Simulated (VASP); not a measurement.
Input of a VASP 6.6.1 run:

Contents of INCAR:

```
ALGO = Normal
EDIFF = 1E-7
ENCUT = 520
GGA = PE
ISIF = 2
ISMEAR = -1
LASPH = True
LCHARG = False
LREAL = False
LWAVE = False
NBANDS = 18
NELM = 60
PREC = Accurate
SIGMA = 0.05
```

KPOINTS

```
k-points
0
Gamma
  9 9 7
```

File POSCAR:

```
HgPt
1.0
    2.9710000000      0.0000000000      0.0000000000
    0.0000000000      2.9710000000      0.0000000000
    0.0000000000      0.0000000000      3.8250000000
Hg Pt
1 1
Direct
    0.0131030000     -0.0094800000      0.0004510000
    0.5048180000      0.4903550000      0.5224860000
```

Potentials or basis: VASP PAW PBE potentials, release 64 (Hg, Pt).

The run is started by

```bash
$ cat potpaw_PBE.64/Hg/POTCAR potpaw_PBE.64/Pt/POTCAR > POTCAR
$ mpirun -np 1 vasp_std > vasp.out
```

Q: Predict the pressure.

A: 14.1 GPa.

Q: What does it give for the largest force?

A: 0.886 eV/Å.

Stress tensor (GPa, compression positive):
```
13.98  0.00 -0.31
 0.00 14.02 -0.01
-0.31 -0.01 14.29
```

The run has no spin-orbit coupling, so splittings on Hg, Pt are missing.

The PBE single point behind this (2 atoms in its input) needed 96 s of wall time on one MPI rank of Intel Xeon Platinum 8488C (Sapphire Rapids). The host was shared with other jobs, which can slow a run.
